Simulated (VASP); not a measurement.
# A VASP study of BiPd (rev-vdW-DF2): structure first, properties next, part 2 of 6

How well does rev-vdW-DF2 reproduce what experiment finds for BiPd? The cell is relaxed first, and properties follow on it. The start is a computed cell from the Materials Project.

VASP 6.6.1; rev-vdW-DF2; plane waves and PAW (Bi_d, Pd).

So far: Set-up; Full relaxation (rev-vdW-DF2).

## Step 2: Full relaxation (rev-vdW-DF2) (continued)

Parts of OUTCAR (step 2):

```text
ion  position               nearest neighbor table
   1  0.113  0.287  0.151-  14 2.90  16 2.92   9 2.97  14 2.98  16 2.99  12 3.12  10 3.34   7 3.53
                             6 3.55   3 3.59   5 3.73   3 3.74   8 3.77   5 3.77
   2  0.887  0.787  0.849-  13 2.90  15 2.92  10 2.97  13 2.98  15 2.99  11 3.12   9 3.34   8 3.53
                             5 3.55   4 3.59   6 3.73   4 3.74   7 3.77   6 3.77
   3  0.641  0.292  0.603-  12 2.92  16 2.93  14 2.93  10 2.94  14 2.98  11 2.98  16 3.00   5 3.57
                             1 3.59   7 3.68   7 3.69   1 3.74   6 3.80   5 3.87
   4  0.359  0.792  0.397-  11 2.92  15 2.93  13 2.93   9 2.94  13 2.98  12 2.98  15 3.00   6 3.57
                             2 3.59   8 3.68   8 3.69   2 3.74   5 3.80   6 3.87
   5  0.117  0.509  0.656-   9 2.89  11 2.92  14 2.98  11 2.99   9 2.99  15 3.12  13 3.29   2 3.55
                             3 3.57   7 3.60   1 3.73   7 3.74   1 3.77   4 3.80   3 3.87
   6  0.883  0.009  0.344-  10 2.89  12 2.92  13 2.98  12 2.99  10 2.99  16 3.12  14 3.29   1 3.55
                             4 3.57   8 3.60   2 3.73   8 3.74   2 3.77   3 3.80   4 3.87
   7  0.649  0.505  0.105-   9 2.91  15 2.93  13 2.94  11 2.94  11 2.99   9 3.00  16 3.00   1 3.53
                             5 3.60   3 3.68   3 3.69   5 3.74   2 3.77
   8  0.351  0.005  0.895-  10 2.91  16 2.93  14 2.94  12 2.94  12 2.99  10 3.00  15 3.00   2 3.53
                             6 3.60   4 3.68   4 3.69   6 3.74   1 3.77
   9  0.170  0.559  0.176-   5 2.89  15 2.89   7 2.91  13 2.94   4 2.94   1 2.97   5 2.99   7 3.00
                            11 3.08   2 3.34
  10  0.830  0.059  0.824-   6 2.89  16 2.89   8 2.91  14 2.94   3 2.94   2 2.97   6 2.99   8 3.00
                            12 3.08   1 3.34
  11  0.598  0.567  0.591-  13 2.89   5 2.92   4 2.92  15 2.92   7 2.94   3 2.98   7 2.99   5 2.99
                             9 3.08   2 3.12
  12  0.402  0.067  0.409-  14 2.89   6 2.92   3 2.92  16 2.92   8 2.94   4 2.98   8 2.99   6 2.99
                            10 3.08   1 3.12
  13  0.843  0.735  0.332-  11 2.89   2 2.90   4 2.93   7 2.94   9 2.94   6 2.98   4 2.98   2 2.98
                            15 3.13   5 3.29
  14  0.157  0.235  0.668-  12 2.89   1 2.90   3 2.93   8 2.94  10 2.94   5 2.98   3 2.98   1 2.98
                            16 3.13   6 3.29
  15  0.406  0.730  0.912-   9 2.89   2 2.92  11 2.92   7 2.93   4 2.93   2 2.99   8 3.00   4 3.00
                             5 3.12  13 3.13
  16  0.594  0.230  0.088-  10 2.89   1 2.92  12 2.92   8 2.93   3 2.93   1 2.99   7 3.00   3 3.00
                             6 3.12  14 3.13

  LATTYP: Found a simple monoclinic cell.
 ALAT       =     5.7343090000
 B/A-ratio  =     1.8925106757
 C/A-ratio  =     1.0027629505
 COS(beta)  =    -0.1925534981

 Subroutine GETGRP returns: Found  2 space group operations
 (whereof  1 operations were pure point group operations)

The static configuration has the point symmetry C_1 .
 The point group associated with its full space group is C_2 .

 Found     20 irreducible k-points:

   k-points           NKPTS =     20   k-points in BZ     NKDIM =     20   number of bands    NBANDS=    124

   dimension x,y,z NGX =    40 NGY =   72 NGZ =   40
   dimension x,y,z NGXF=    80 NGYF=  144 NGZF=   80

   ENCUT  =  400.0 eV  29.40 Ry    5.42 a.u.   9.35 17.70  9.38*2*pi/ulx,y,z

   NELECT =     200.0000    total number of electrons

 k-points in reciprocal lattice and weights: Automatic mesh
   0.00000000  0.00000000  0.00000000       0.031
   0.25000000  0.00000000  0.00000000       0.062
   0.50000000  0.00000000  0.00000000       0.031
   0.00000000  0.50000000  0.00000000       0.031
   0.25000000  0.50000000  0.00000000       0.062
   0.50000000  0.50000000  0.00000000       0.031
   0.00000000  0.00000000  0.25000000       0.062
   0.25000000  0.00000000  0.25000000       0.062
   0.50000000  0.00000000  0.25000000       0.062
[...]
0.25000000  0.50000000  0.50000000       0.062
   0.50000000  0.50000000  0.50000000       0.031

 average (electrostatic) potential at core
       1-101.5871       2-101.5871       3-101.5590       4-101.5590       5-101.5863
       6-101.5863       7-101.5592       8-101.5592       9 -71.0583      10 -71.0583
      11 -71.1044      12 -71.1044      13 -71.0592      14 -71.0592      15 -71.1024
      16 -71.1024

 E-fermi :   9.3778

 k-point     1 :       0.0000    0.0000    0.0000
  band No.  band energies     occupation
    ...
     96       7.8834      2.00000
     97       7.9424      2.00000
     98       8.0694      2.00000
     99       8.1078      2.00000
    100       8.7094      2.00002
    101       9.6132     -0.07016
    102       9.7813     -0.01511
    103       9.8354     -0.00566
    104      10.1655     -0.00000
    105      10.2071     -0.00000
    ...

 k-point     2 :       0.2500    0.0000    0.0000
  band No.  band energies     occupation
    ...
     97       8.1793      2.00000
     98       8.4845      2.00000
     99       8.5590      2.00000
    100       8.7631      2.00012
    101       9.2712      1.77562
    102       9.5451      0.00233
    103       9.6548     -0.06463
    104       9.9621     -0.00029
    105      10.4876     -0.00000
    106      10.6050     -0.00000
    ...

 k-point     3 :       0.5000    0.0000    0.0000
  band No.  band energies     occupation
    ...
     98       8.3795      2.00000
     99       8.6218      2.00000
    100       8.7404      2.00006
    101       9.0925      2.06151
    102       9.2330      1.93590
    103       9.5558     -0.01928
    104       9.8869     -0.00189
    105       9.8893     -0.00178
    106      10.5685     -0.00000
    107      11.0735     -0.00000
    ...

Total vdW correction in eV:     33.1911931

  Total       -0.0370562     -0.0544357     -0.0482267      0.0000000      0.0000000      0.0147440
  in kB       -0.1733878     -0.2547075     -0.2256551      0.0000000      0.0000000      0.0689881
  external PRESSURE =      -0.2179168 kB  Pullay stress =       0.0000000 kB

  energy-cutoff  :      400.00
  volume of cell :      342.41
      direct lattice vectors                 reciprocal lattice vectors
     5.697381706  0.000000000  0.003238548     0.175499664  0.000000000  0.034405976
     0.000000000 10.740227968  0.000000000     0.000000000  0.093107893  0.000000000
    -1.096915433  0.000000000  5.595199208    -0.000101581  0.000000000  0.178704732

 POSITION                                       TOTAL-FORCE (eV/Angst)
 -----------------------------------------------------------------------------------
      0.47732      3.09401      0.87804         0.002918      0.003420      0.001236
      4.12315      8.46412      4.72039        -0.002918      0.003420     -0.001236
      3.01907      3.15552      3.35267         0.001738     -0.004814      0.006399
      1.58140      8.52564      2.24577        -0.001738     -0.004814     -0.006399
     -0.06996      5.45693      3.68024         0.001808     -0.001899     -0.001526
      4.67043      0.08681      1.91820        -0.001808     -0.001899      0.001526
      3.57473      5.39927      0.55691        -0.003708      0.002069      0.005897
      1.02574      0.02916      5.04153         0.003708      0.002069     -0.005897
      0.76169      6.02621      0.98002        -0.003827      0.000361     -0.003024
      3.83878      0.65609      4.61842         0.003827      0.000361      0.003024
      2.73076      6.08319      3.28068         0.005698      0.000541      0.003734
      1.86970      0.71308      2.31775        -0.005698      0.000541     -0.003734
      4.39608      7.89339      1.82822        -0.001458      0.001712     -0.002349
      0.20439      2.52327      3.77022         0.001458      0.001712      0.002349
      1.32196      7.84044      5.11790        -0.005095     -0.001389     -0.004875
      3.27850      2.47032      0.48054         0.005095     -0.001389      0.004875
 -----------------------------------------------------------------------------------
    total drift:                                0.000000     -0.000445      0.000001

  FREE ENERGIE OF THE ION-ELECTRON SYSTEM (eV)
  ---------------------------------------------------
  free  energy   TOTEN  =       -33.9577604159 eV

  energy  without entropy=      -33.9425240628  energy(sigma->0) =      -33.95268163

Total vdW correction in eV:     33.1911486

 reached required accuracy - stopping structural energy minimisation

 total charge
# of ion       s       p       d       tot
------------------------------------------
    1        1.531   1.284   9.945  12.760
    2        1.531   1.284   9.945  12.760
    3        1.520   1.312   9.952  12.784
    4        1.520   1.312   9.952  12.784
    5        1.531   1.284   9.945  12.760
    6        1.531   1.284   9.945  12.760
    7        1.520   1.312   9.952  12.784
    8        1.520   1.312   9.952  12.784
    9        0.419   0.370   8.637   9.426
   10        0.419   0.370   8.637   9.426
   11        0.421   0.379   8.639   9.439
   12        0.421   0.379   8.639   9.439
   13        0.419   0.370   8.637   9.426
   14        0.419   0.370   8.637   9.426
   15        0.421   0.378   8.639   9.438
   16        0.421   0.378   8.639   9.438
--------------------------------------------------
tot         15.562  13.380 148.692 177.634

[... 3 further parts left out ...]
```

CONTCAR:

```
BiPd
   1.00000000000000
     5.6973817061528811    0.0000000000000000    0.0032385482023005
     0.0000000000000000   10.7402279680236070    0.0000000000000000
    -1.0969154330405266    0.0000000000000000    5.5951992080468740
  Bi              Pd
     8     8
Direct
     0.1139785914299802    0.2880767290069776    0.1568619873382032
     0.8860214085700198    0.7880767290069771    0.8431380126617967
     0.6451971869384117    0.2938042056472954    0.5988312721577765
     0.3548028130615881    0.7938042056472954    0.4011687278422233
     0.1143442212945013    0.5080828698798853    0.6576830583608414
     0.8856557787054986    0.0080828698798851    0.3423169416391587
     0.6465252286793207    0.5027147116044880    0.0991597130749826
     0.3534747713206794    0.0027147116044878    0.9008402869250175
     0.1673941394380246    0.5610873228134075    0.1750567673265509
     0.8326058605619753    0.0610873228134073    0.8249432326734494
     0.5921233753585972    0.5663929679907236    0.5859963777670792
     0.4078766246414027    0.0663929679907237    0.4140036222329208
     0.8344113674379076    0.7349367156190068    0.3262646938188066
     0.1655886325620925    0.2349367156190069    0.6737353061811933
     0.4080901912715094    0.7300064774382098    0.9144580005346602
     0.5919098087284907    0.2300064774382097    0.0855419994653398
```

The k-mesh is coarse for a metal. The PAW data sets were made with PBE, which is usual practice but a small mismatch for other functionals. The run keeps the 2 symmetry operations of its start, so it cannot find a distortion of lower symmetry.

The steps of the relaxation:

```csv
step,energy less that of the first step (eV),largest force (eV/Å),pressure (GPa),volume (Å³)
1,0.0000,0.0834,-2.36,351.14
2,-0.0007,0.2130,2.64,334.96
3,-0.0634,0.1204,0.02,342.87
4,-0.0634,0.1212,0.06,342.71
5,-0.0679,0.0943,0.06,342.55
6,-0.0735,0.0492,0.09,342.06
7,-0.0750,0.0414,-0.15,342.81
8,-0.0751,0.0384,-0.22,343.08
9,-0.0761,0.0317,-0.16,342.78
10,-0.0767,0.0300,0.06,342.16
11,-0.0767,0.0291,0.04,342.26
12,-0.0770,0.0276,0.02,342.30
13,-0.0776,0.0253,-0.01,342.43
14,-0.0781,0.0386,-0.07,342.67
15,-0.0785,0.0369,0.01,342.35
16,-0.0786,0.0346,0.13,341.95
17,-0.0789,0.0300,0.11,342.00
18,-0.0794,0.0156,0.06,342.13
19,-0.0790,0.0233,-0.06,342.41
20,-0.0794,0.0130,0.01,342.22
21,-0.0795,0.0110,0.01,342.27
22,-0.0796,0.0082,-0.02,342.42
```

```
     cell as run  before   after  change
           a (Å)   5.734   5.697  -0.6 %
           b (Å)  10.852  10.740  -1.0 %
           c (Å)   5.750   5.702  -0.8 %
           β (°)  101.10  101.06  -0.0 %
volume (Å³/atom)   21.95   21.40  -2.5 %
```

The atoms that moved most (Å, as changes of fractional coordinates times the final cell):

```
atom      dx      dy      dz  length
Pd13  -0.040  -0.004  -0.033   0.053
Pd14   0.040  -0.004   0.033   0.053
 Bi8   0.009  -0.024   0.035   0.043
 Bi7  -0.009  -0.024  -0.035   0.043
 Bi4  -0.031   0.014   0.024   0.042
 Bi3   0.031   0.014  -0.024   0.042
Pd11  -0.026  -0.001  -0.030   0.040
Pd12   0.026  -0.001   0.030   0.040
```

Final coordinates:

```cif
data_structure
_symmetry_space_group_name_H-M 'P 1'
_symmetry_Int_Tables_number 1
_cell_length_a 5.6974
_cell_length_b 10.7402
_cell_length_c 5.7017
_cell_angle_alpha 90.000
_cell_angle_beta 101.059
_cell_angle_gamma 90.000
_cell_volume 342.41
loop_
_atom_site_label
_atom_site_type_symbol
_atom_site_fract_x
_atom_site_fract_y
_atom_site_fract_z
_atom_site_occupancy
Bi1 Bi 0.11398 0.28808 0.15686 1
Bi2 Bi 0.88602 0.78808 0.84314 1
Bi3 Bi 0.64520 0.29380 0.59883 1
Bi4 Bi 0.35480 0.79380 0.40117 1
Bi5 Bi 0.11434 0.50808 0.65768 1
Bi6 Bi 0.88566 0.00808 0.34232 1
Bi7 Bi 0.64653 0.50271 0.09916 1
Bi8 Bi 0.35347 0.00271 0.90084 1
Pd9 Pd 0.16739 0.56109 0.17506 1
Pd10 Pd 0.83261 0.06109 0.82494 1
Pd11 Pd 0.59212 0.56639 0.58600 1
Pd12 Pd 0.40788 0.06639 0.41400 1
Pd13 Pd 0.83441 0.73494 0.32626 1
Pd14 Pd 0.16559 0.23494 0.67374 1
Pd15 Pd 0.40809 0.73001 0.91446 1
Pd16 Pd 0.59191 0.23001 0.08554 1
```

This step gave:

| Item | Value |
| --- | --- |
| electrons | 200 |
| bands | 124 |
| irreducible k-points | 20 |
| symmetry operations | 2 |
| free energy (TOTEN) | -33.96 eV |
| energy at zero smearing | -33.95 eV |
| Fermi energy | 9.378 eV |
| pressure | -0.02179 GPa |
| metallic | yes |
| SCF cycles over all ionic steps | 172 |

It ends with a largest force of 0.008 eV/Å and a pressure of -0.02 GPa.

Wall times in the study that this comes from, which may hold more runs than are used here (VASP, rev-vdW-DF2, BiPd, 16 atoms, cutoff 400 eV), all on 8 MPI ranks of AMD EPYC 7R43 (Zen 3), shared host:

| run | k-mesh | runs | wall time |
| --- | --- | --- | --- |
| cell relaxation | 4×2×4 | 2 | 3.8 to 42 min each |
| SCF | 4×2×4 | 1 | 1.7 min |
| SCF and bands | 4×2×4 | 1 | 8.5 min |
| SCF and DOS | 6×3×6 | 1 | 6.1 min |

(Continued in part 3 of 6.)

[Lines on the potential files, build, host, timing and source positions are cut from VASP's logs without a mark.]

[Logs are printed without paths, hosts, clocks, repeated set-up lines and the standing remarks that a program may print on its own settings, such as how far it seeks lower states.]

[Hosts, paths, dates, database ids (printed as entryN), source tags and the programs' standing remarks are cut or masked in the printed files.]

[A measured line is paired with the nearest computed mode of its activity, which favours agreement.]

[In band tables of VASP the shares of atoms and orbitals are scaled to a sum of 1 inside the atoms' spheres.]
